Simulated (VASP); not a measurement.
# CrB2 (P6/mmm) in VASP: further runs

Runs on CrB2. Level: PBEsol+D3(BJ). Tasks: single point.

Everything below comes from runs of VASP 6.6.1. Logs are shortened: lines on timing, memory, paths and dates and some standing lists are left out, and cuts for length are marked.

## (1) The cell of the first run

It takes space group P6/mmm (No. 191, hexagonal). The conventional cell has a = 2.970 Å, b = 2.970 Å, c = 3.070 Å, α = 90.00°, β = 90.00°, γ = 120.00°. Within 3.1 Å of Cr (site symmetry 6/mmm) lie 12 B at 2.30 Å and 8 Cr at 2.97 to 3.07 Å. B (site symmetry -6m2) has 3 B at 1.71 Å and 6 Cr at 2.30 Å within 2.4 Å.

## (2) Single point, PBEsol+D3(BJ), collinear spin, ferromagnetic start

File INCAR:

```
PREC = Accurate
ENCUT = 500
EDIFF = 1E-6
ISMEAR = 1
SIGMA = 0.1
LREAL = False
LASPH = True
NELM = 200
ALGO = Normal
ISIF = 2
LWAVE = False
LCHARG = False
ISPIN = 2
MAGMOM = 1.45 -0.02 -0.02
LORBIT = 11
NUPDOWN = 1.4
LMAXMIX = 4
GGA = PS
IVDW = 12
NBANDS = 20
GGA_COMPAT = False
```

File KPOINTS:

```
Automatic mesh
0
Gamma
  8 8 7
```

File POSCAR:

```
CrB2
1.0
    2.9700000000      0.0000000000      0.0000000000
   -1.4850000000      2.5720954492      0.0000000000
    0.0000000000      0.0000000000      3.0700000000
Cr B
1 2
Direct
    0.0000000000      0.0000000000      0.0000000000
    0.3333333333      0.6666666667      0.5000000000
    0.6666666667      0.3333333333      0.5000000000
```

Potentials or basis: VASP PAW PBE potentials, release 64 (Cr_pv, B).

The run is started by

```console
cat potpaw_PBE.64/Cr_pv/POTCAR potpaw_PBE.64/B/POTCAR > POTCAR
mpirun -np 1 vasp_std > vasp.out
```

OUTCAR:

```text
PREC = Accurate
   ENCUT = 500
   EDIFF = 1E-6
   ISMEAR = 1
   LREAL = False
   LASPH = True
   NELM = 200
   ISIF = 2
   ISPIN = 2
   LORBIT = 11
   NUPDOWN = 1.4
   GGA = PS
   IVDW = 12
 IVDW          = 12

 ion  position               nearest neighbor table
   1  0.000  0.000  0.000-   2 2.30   3 2.30   2 2.30   3 2.30   2 2.30   2 2.30   3 2.30   3 2.30
                             3 2.30   3 2.30   2 2.30   2 2.30
   2  0.333  0.667  0.500-   3 1.71   3 1.71   3 1.71   1 2.30   1 2.30   1 2.30   1 2.30   1 2.30
                             1 2.30
   3  0.667  0.333  0.500-   2 1.71   2 1.71   2 1.71   1 2.30   1 2.30   1 2.30   1 2.30   1 2.30
                             1 2.30

  LATTYP: Found a hexagonal cell.
 ALAT       =     2.9700000000
 C/A-ratio  =     1.0336700337

  Lattice vectors:

 A1 = (   2.9700000000,   0.0000000000,   0.0000000000)
 A2 = (  -1.4850000000,   2.5720954492,   0.0000000000)
 A3 = (   0.0000000000,   0.0000000000,   3.0700000000)

Analysis of symmetry for initial positions (statically):
=====================================================================
 Subroutine PRICEL returns:
 Original cell was already a primitive cell.

 Routine SETGRP: Setting up the symmetry group for a
 hexagonal supercell.

 Subroutine GETGRP returns: Found 24 space group operations
 (whereof 24 operations were pure point group operations)
 out of a pool of 24 trial point group operations.

The static configuration has the point symmetry D_6h.

Analysis of symmetry for dynamics (positions and initial velocities):
=====================================================================
 Subroutine PRICEL returns:
 Original cell was already a primitive cell.

 Routine SETGRP: Setting up the symmetry group for a
 hexagonal supercell.

 Subroutine GETGRP returns: Found 24 space group operations
 (whereof 24 operations were pure point group operations)
 out of a pool of 24 trial point group operations.

The dynamic configuration has the point symmetry D_6h.

Analysis of structural, dynamic, and magnetic symmetry:
=====================================================================
 Subroutine PRICEL returns:
 Original cell was already a primitive cell.

 Routine SETGRP: Setting up the symmetry group for a
 hexagonal supercell.

 Subroutine GETGRP returns: Found 24 space group operations
 (whereof 24 operations were pure point group operations)
 out of a pool of 24 trial point group operations.

The overall configuration has the point symmetry D_6h.

 Subroutine INISYM returns: Found 24 space group operations
 (whereof 24 operations are pure point group operations),
 and found     1 'primitive' translations

----------------------------------------------------------------------------------------

                                     Primitive cell

  volume of cell :      23.4521

  direct lattice vectors                    reciprocal lattice vectors
     2.970000000  0.000000000  0.000000000     0.336700337  0.194394030  0.000000000
    -1.485000000  2.572095449  0.000000000     0.000000000  0.388788060  0.000000000
     0.000000000  0.000000000  3.070000000     0.000000000  0.000000000  0.325732899

  length of vectors
     2.970000000  2.970000000  3.070000000     0.388788060  0.388788060  0.325732899

  position of ions in fractional coordinates (direct lattice)
     0.000000000  0.000000000  0.000000000
     0.333333333  0.666666667  0.500000000
     0.666666667  0.333333333  0.500000000

  ion indices of the primitive-cell ions
   primitive index   ion index
                 1           1
                 2           2
                 3           3

----------------------------------------------------------------------------------------

 KPOINTS: Automatic mesh

Automatic generation of k-mesh.
 Grid dimensions read from file:
 generate k-points for:    8    8    7

 Generating k-lattice:

  Cartesian coordinates                     Fractional coordinates (reciprocal lattice)
     0.042087542  0.024299254  0.000000000     0.125000000 -0.000000000  0.000000000
     0.000000000  0.048598508  0.000000000     0.000000000  0.125000000  0.000000000
     0.000000000  0.000000000  0.046533271     0.000000000  0.000000000  0.142857143

  Length of vectors
     0.048598508  0.048598508  0.046533271

  Shift w.r.t. Gamma in fractional coordinates (k-lattice)
     0.000000000  0.000000000  0.000000000

 Subroutine IBZKPT returns following result:
 ===========================================

 Found     40 irreducible k-points:

 Following reciprocal coordinates:
            Coordinates               Weight
  0.000000  0.000000  0.000000      1.000000
  0.125000 -0.000000  0.000000      6.000000
  0.250000 -0.000000  0.000000      6.000000
  0.375000  0.000000  0.000000      6.000000
  0.500000 -0.000000  0.000000      3.000000
  0.125000  0.125000  0.000000      6.000000
[... 16 lines left out ...]
  0.250000 -0.000000  0.285714     12.000000
  0.375000  0.000000  0.285714     12.000000
 [... further k-points ...]
   k-points           NKPTS =     40   k-points in BZ     NKDIM =     40   number of bands    NBANDS=     20
   number of dos      NEDOS =    301   number of ions     NIONS =      3
   total plane-waves  NPLWV =  13824
   dimension x,y,z NGX =    24 NGY =   24 NGZ =   24
   dimension x,y,z NGXF=    48 NGYF=   48 NGZF=   48
   ions per type =               1   2
   NGX,Y,Z   is equivalent  to a cutoff of  13.43, 13.43, 13.00 a.u.
   NGXF,Y,Z  is equivalent  to a cutoff of  26.87, 26.87, 25.99 a.u.
 SYSTEM =  unknown system
   PREC   = accura    normal or accurate (medium, high low for compatibility)
   ISTART =      0    job   : 0-new  1-cont  2-samecut
   ICHARG =      2    charge: 1-file 2-atom 10-const
   ISPIN  =      2    spin polarized calculation?
   LNONCOLLINEAR =      F non collinear calculations
   LSORBIT =      F    spin-orbit coupling
   LASPH  =      T    aspherical Exc in radial PAW
   ENCUT  =  500.0 eV  36.75 Ry    6.06 a.u.   5.41  5.41  5.60*2*pi/ulx,y,z
   NELM   =    200;   NELMIN=  2; NELMDL= -5     # of ELM steps
   EDIFF  = 0.1E-05   stopping-criterion for ELM
   LREAL  =      F    real-space projection
   EDIFFG = 0.1E-04   stopping-criterion for IOM
   NSW    =      0    number of steps for IOM
   IBRION =     -1    ionic relax: 0-MD 1-quasi-New 2-CG
   NFREE  =      0    steps in history (QN), initial steepest desc. (CG)
   ISIF   =      2    stress and relaxation
   ISYM   =      2    0-nonsym 1-usesym 2-fastsym
   POTIM  = 0.5000    time-step for ionic-motion
   TEBEG  =    0.0;   TEEND  =   0.0 temperature during run
   PSTRESS=    0.0 pullay stress
   NELECT =      18.0000    total number of electrons
   NUPDOWN=       1.4000    fix difference up-down
   EMIN   =  10.00;   EMAX   =-10.00  energy-range for DOS
   EFERMI =   0.00;   METHOD = LEGACY
   ISMEAR =     1;   SIGMA  =   0.10  broadening in eV -4-tet -1-fermi 0-gaus
   EFERMI_NEDOS =   21; number of points for ismear=-14 and -15
   IALGO  =     38    algorithm
   IMIX   =      4    mixing-type and parameters
     AMIX     =   0.40;   BMIX     =  1.00
     AMIX_MAG =   1.60;   BMIX_MAG =  1.00
  volume/ion in A,a.u.               =       7.82        52.75
  Fermi-wavevector in a.u.,A,eV,Ry     =   1.498897  2.832504 30.568090  2.246691
  Thomas-Fermi vector in A             =   2.610596
   LORBIT       =     11    0 simple, 1 ext, 2 COOP (PROOUT), +10 PAW based schemes
   GGA     = PS    functional components
   LHFCALC =     F    Hartree Fock is set to
   AEXX    =    0.0000 exact exchange contribution
   IVDW    =    12    specifies the selected vdW correction
   LEPSILON=     F    determine dielectric tensor
   LRPA    =     F    only Hartree local field effects (RPA)
 spin polarized calculation
 Methfessel and Paxton  Order N= 1 SIGMA  =   0.10
  energy-cutoff  :      500.00
  volume of cell :       23.45
 maximum number of plane-waves:       623
 NGX is ok and might be reduce to    24
   NGX = 11   NGY = 11   NGZ = 11

 number of electron      17.9999991 magnetization       1.3999974

 Free energy of the ion-electron system (eV)
  ---------------------------------------------------
  ext. energy  EPLUGINS =         0.00000000
  ---------------------------------------------------
  free energy    TOTEN  =       -25.38874243 eV

  energy without entropy =      -25.38801894  energy(sigma->0) =      -25.38850127

 E-fermi :  10.2291     XC(G=0): -13.3011

 val. band max:       10.2677911234   @ k =   0.5000  -0.0000   0.4286
 cond. band min:      10.2786473534   @ k =   0.2500  -0.0000   0.2857
 fundamental gap:      0.0108562300
 Fermi energy:        10.2822677304

 spin component 1

 k-point     1 :       0.0000    0.0000    0.0000
  band No.  band energies     occupation
      1     -33.7235      1.00000
      2     -33.5892      1.00000
      3     -33.5892      1.00000
      4      -4.4781      1.00000
      5       6.3860      1.00000
      6       6.3860      1.00000
[... 12 lines left out ...]
     19      27.1801      0.00000
     20      30.7631      0.00000

 k-point     2 :       0.1250   -0.0000    0.0000
  band No.  band energies     occupation
      1     -33.7197      1.00000
      2     -33.6142      1.00000
      3     -33.5952      1.00000
      4      -4.1768      1.00000
      5       5.7131      1.00000
      6       6.4083      1.00000
[... 12 lines left out ...]
     19      27.8684      0.00000
     20      30.8458      0.00000
[... 465 lines left out ...]
      3     -33.6041      1.00000
      4      -2.4158      1.00000
      5       3.8850      1.00000
      6       4.6049      1.00000
[... 12 lines left out ...]
     19      25.1764      0.00000
     20      25.2601      0.00000

 k-point    24 :       0.3750    0.0000    0.2857
  band No.  band energies     occupation
      1     -33.7578      1.00000
      2     -33.7269      1.00000
      3     -33.6182      1.00000
      4      -1.2491      1.00000
      5       2.2768      1.00000
      6       5.1567      1.00000
[... 12 lines left out ...]
     19      24.4465      0.00000
     20      25.3252      0.00000

 [... further k-points ...]

 spin component 2

 k-point     1 :       0.0000    0.0000    0.0000
  band No.  band energies     occupation
      1     -32.1845      1.00000
      2     -32.1690      1.00000
      3     -32.1690      1.00000
      4      -4.3992      1.00000
      5       6.8938      1.00000
      6       6.8938      1.00000
[... 12 lines left out ...]
     19      27.8135      0.00000
     20      30.8299      0.00000

 k-point     2 :       0.1250   -0.0000    0.0000
  band No.  band energies     occupation
      1     -32.1959      1.00000
      2     -32.1803      1.00000
      3     -32.1754      1.00000
      4      -4.0977      1.00000
      5       6.1071      1.00000
      6       6.8317      1.00000
[... 12 lines left out ...]
     19      28.4310      0.00000
     20      30.9385      0.00000
[... 465 lines left out ...]
      3     -32.1846      1.00000
      4      -2.3486      1.00000
      5       4.1292      1.00000
      6       4.8062      1.00000
[... 12 lines left out ...]
     19      25.5664      0.00000
     20      25.6444      0.00000

 k-point    24 :       0.3750    0.0000    0.2857
  band No.  band energies     occupation
      1     -32.3167      1.00000
      2     -32.2206      1.00000
      3     -32.1997      1.00000
      4      -1.1778      1.00000
      5       2.4205      1.00000
      6       5.4153      1.00000
[... 12 lines left out ...]
     19      24.6320      0.00000
     20      25.5012      0.00000

 [... further k-points ...]

------------------------ aborting loop because EDIFF is reached ----------------------------------------

 Edisp (eV)   -0.82845

 E8    (eV) :    -0.5051

  FORCE on cell =-STRESS in cart. coord.  units (eV):
  Direction    XX          YY          ZZ          XY          YZ          ZX
  --------------------------------------------------------------------------------------
  -------------------------------------------------------------------------------------
  Total      -1.96091    -1.96091    -2.73669     0.00000    -0.00000     0.00000
  in kB    -133.96349  -133.96349  -186.96263     0.00000    -0.00000     0.00000
  external pressure =     -151.63 kB  Pullay stress =        0.00 kB

 VOLUME and BASIS-vectors are now :
 -----------------------------------------------------------------------------
  energy-cutoff  :      500.00
  volume of cell :       23.45
      direct lattice vectors                 reciprocal lattice vectors
     2.970000000  0.000000000  0.000000000     0.336700337  0.194394030  0.000000000
    -1.485000000  2.572095449  0.000000000     0.000000000  0.388788060  0.000000000
     0.000000000  0.000000000  3.070000000     0.000000000  0.000000000  0.325732899

 POSITION                                       TOTAL-FORCE (eV/Angst)
 -----------------------------------------------------------------------------------
      0.00000      0.00000      0.00000         0.000000      0.000000      0.000000
     -0.00000      1.71473      1.53500        -0.000000      0.000000      0.000000
      1.48500      0.85737      1.53500         0.000000     -0.000000     -0.000000
 -----------------------------------------------------------------------------------
    total drift:                               -0.000000      0.000000      0.000000

  FREE ENERGIE OF THE ION-ELECTRON SYSTEM (eV)
  ---------------------------------------------------
  free  energy   TOTEN  =       -26.2171927527 eV

  energy  without entropy=      -26.2164692696  energy(sigma->0) =      -26.21695159

 total charge

# of ion       s       p       d       tot
------------------------------------------
    1        0.272   6.349   4.361  10.982
    2        0.683   1.336   0.000   2.019
    3        0.683   1.336   0.000   2.019
--------------------------------------------------
tot          1.639   9.020   4.361  15.020

 magnetization (x)

# of ion       s       p       d       tot
------------------------------------------
    1        0.006   0.010   1.406   1.422
    2       -0.006  -0.021   0.000  -0.026
    3       -0.006  -0.021   0.000  -0.026
--------------------------------------------------
tot         -0.005  -0.031   1.406   1.370
```

Run time: 19 s. Hardware: 1 thread of Intel Xeon Platinum 8375C at 2.90GHz (Ice Lake), shared host; peak memory 0.18 GiB.

Results:

| Item | Value |
| --- | --- |
| Free energy | -26.2172 eV |
| Pressure | -15.2 GPa |
| Net moment | 1.40 μB per cell |
| Site moments | Cr +1.42; B -0.03 μB |
| Valence electrons inside the program's atomic spheres | Cr 10.98; B 2.02 |
| Dispersion energy per atom | -0.276 eV |

Caveat: the stress differs along the axes, from -19 to -13 GPa; the PAW data sets were made with another functional, which shifts forces and pressure a little; the total moment is fixed, so each spin has its own Fermi level and the state may be an excited one; a cell with one magnetic atom can't hold antiferromagnetic order, which such compounds often take.

(Part 1 of 2 ends here.)
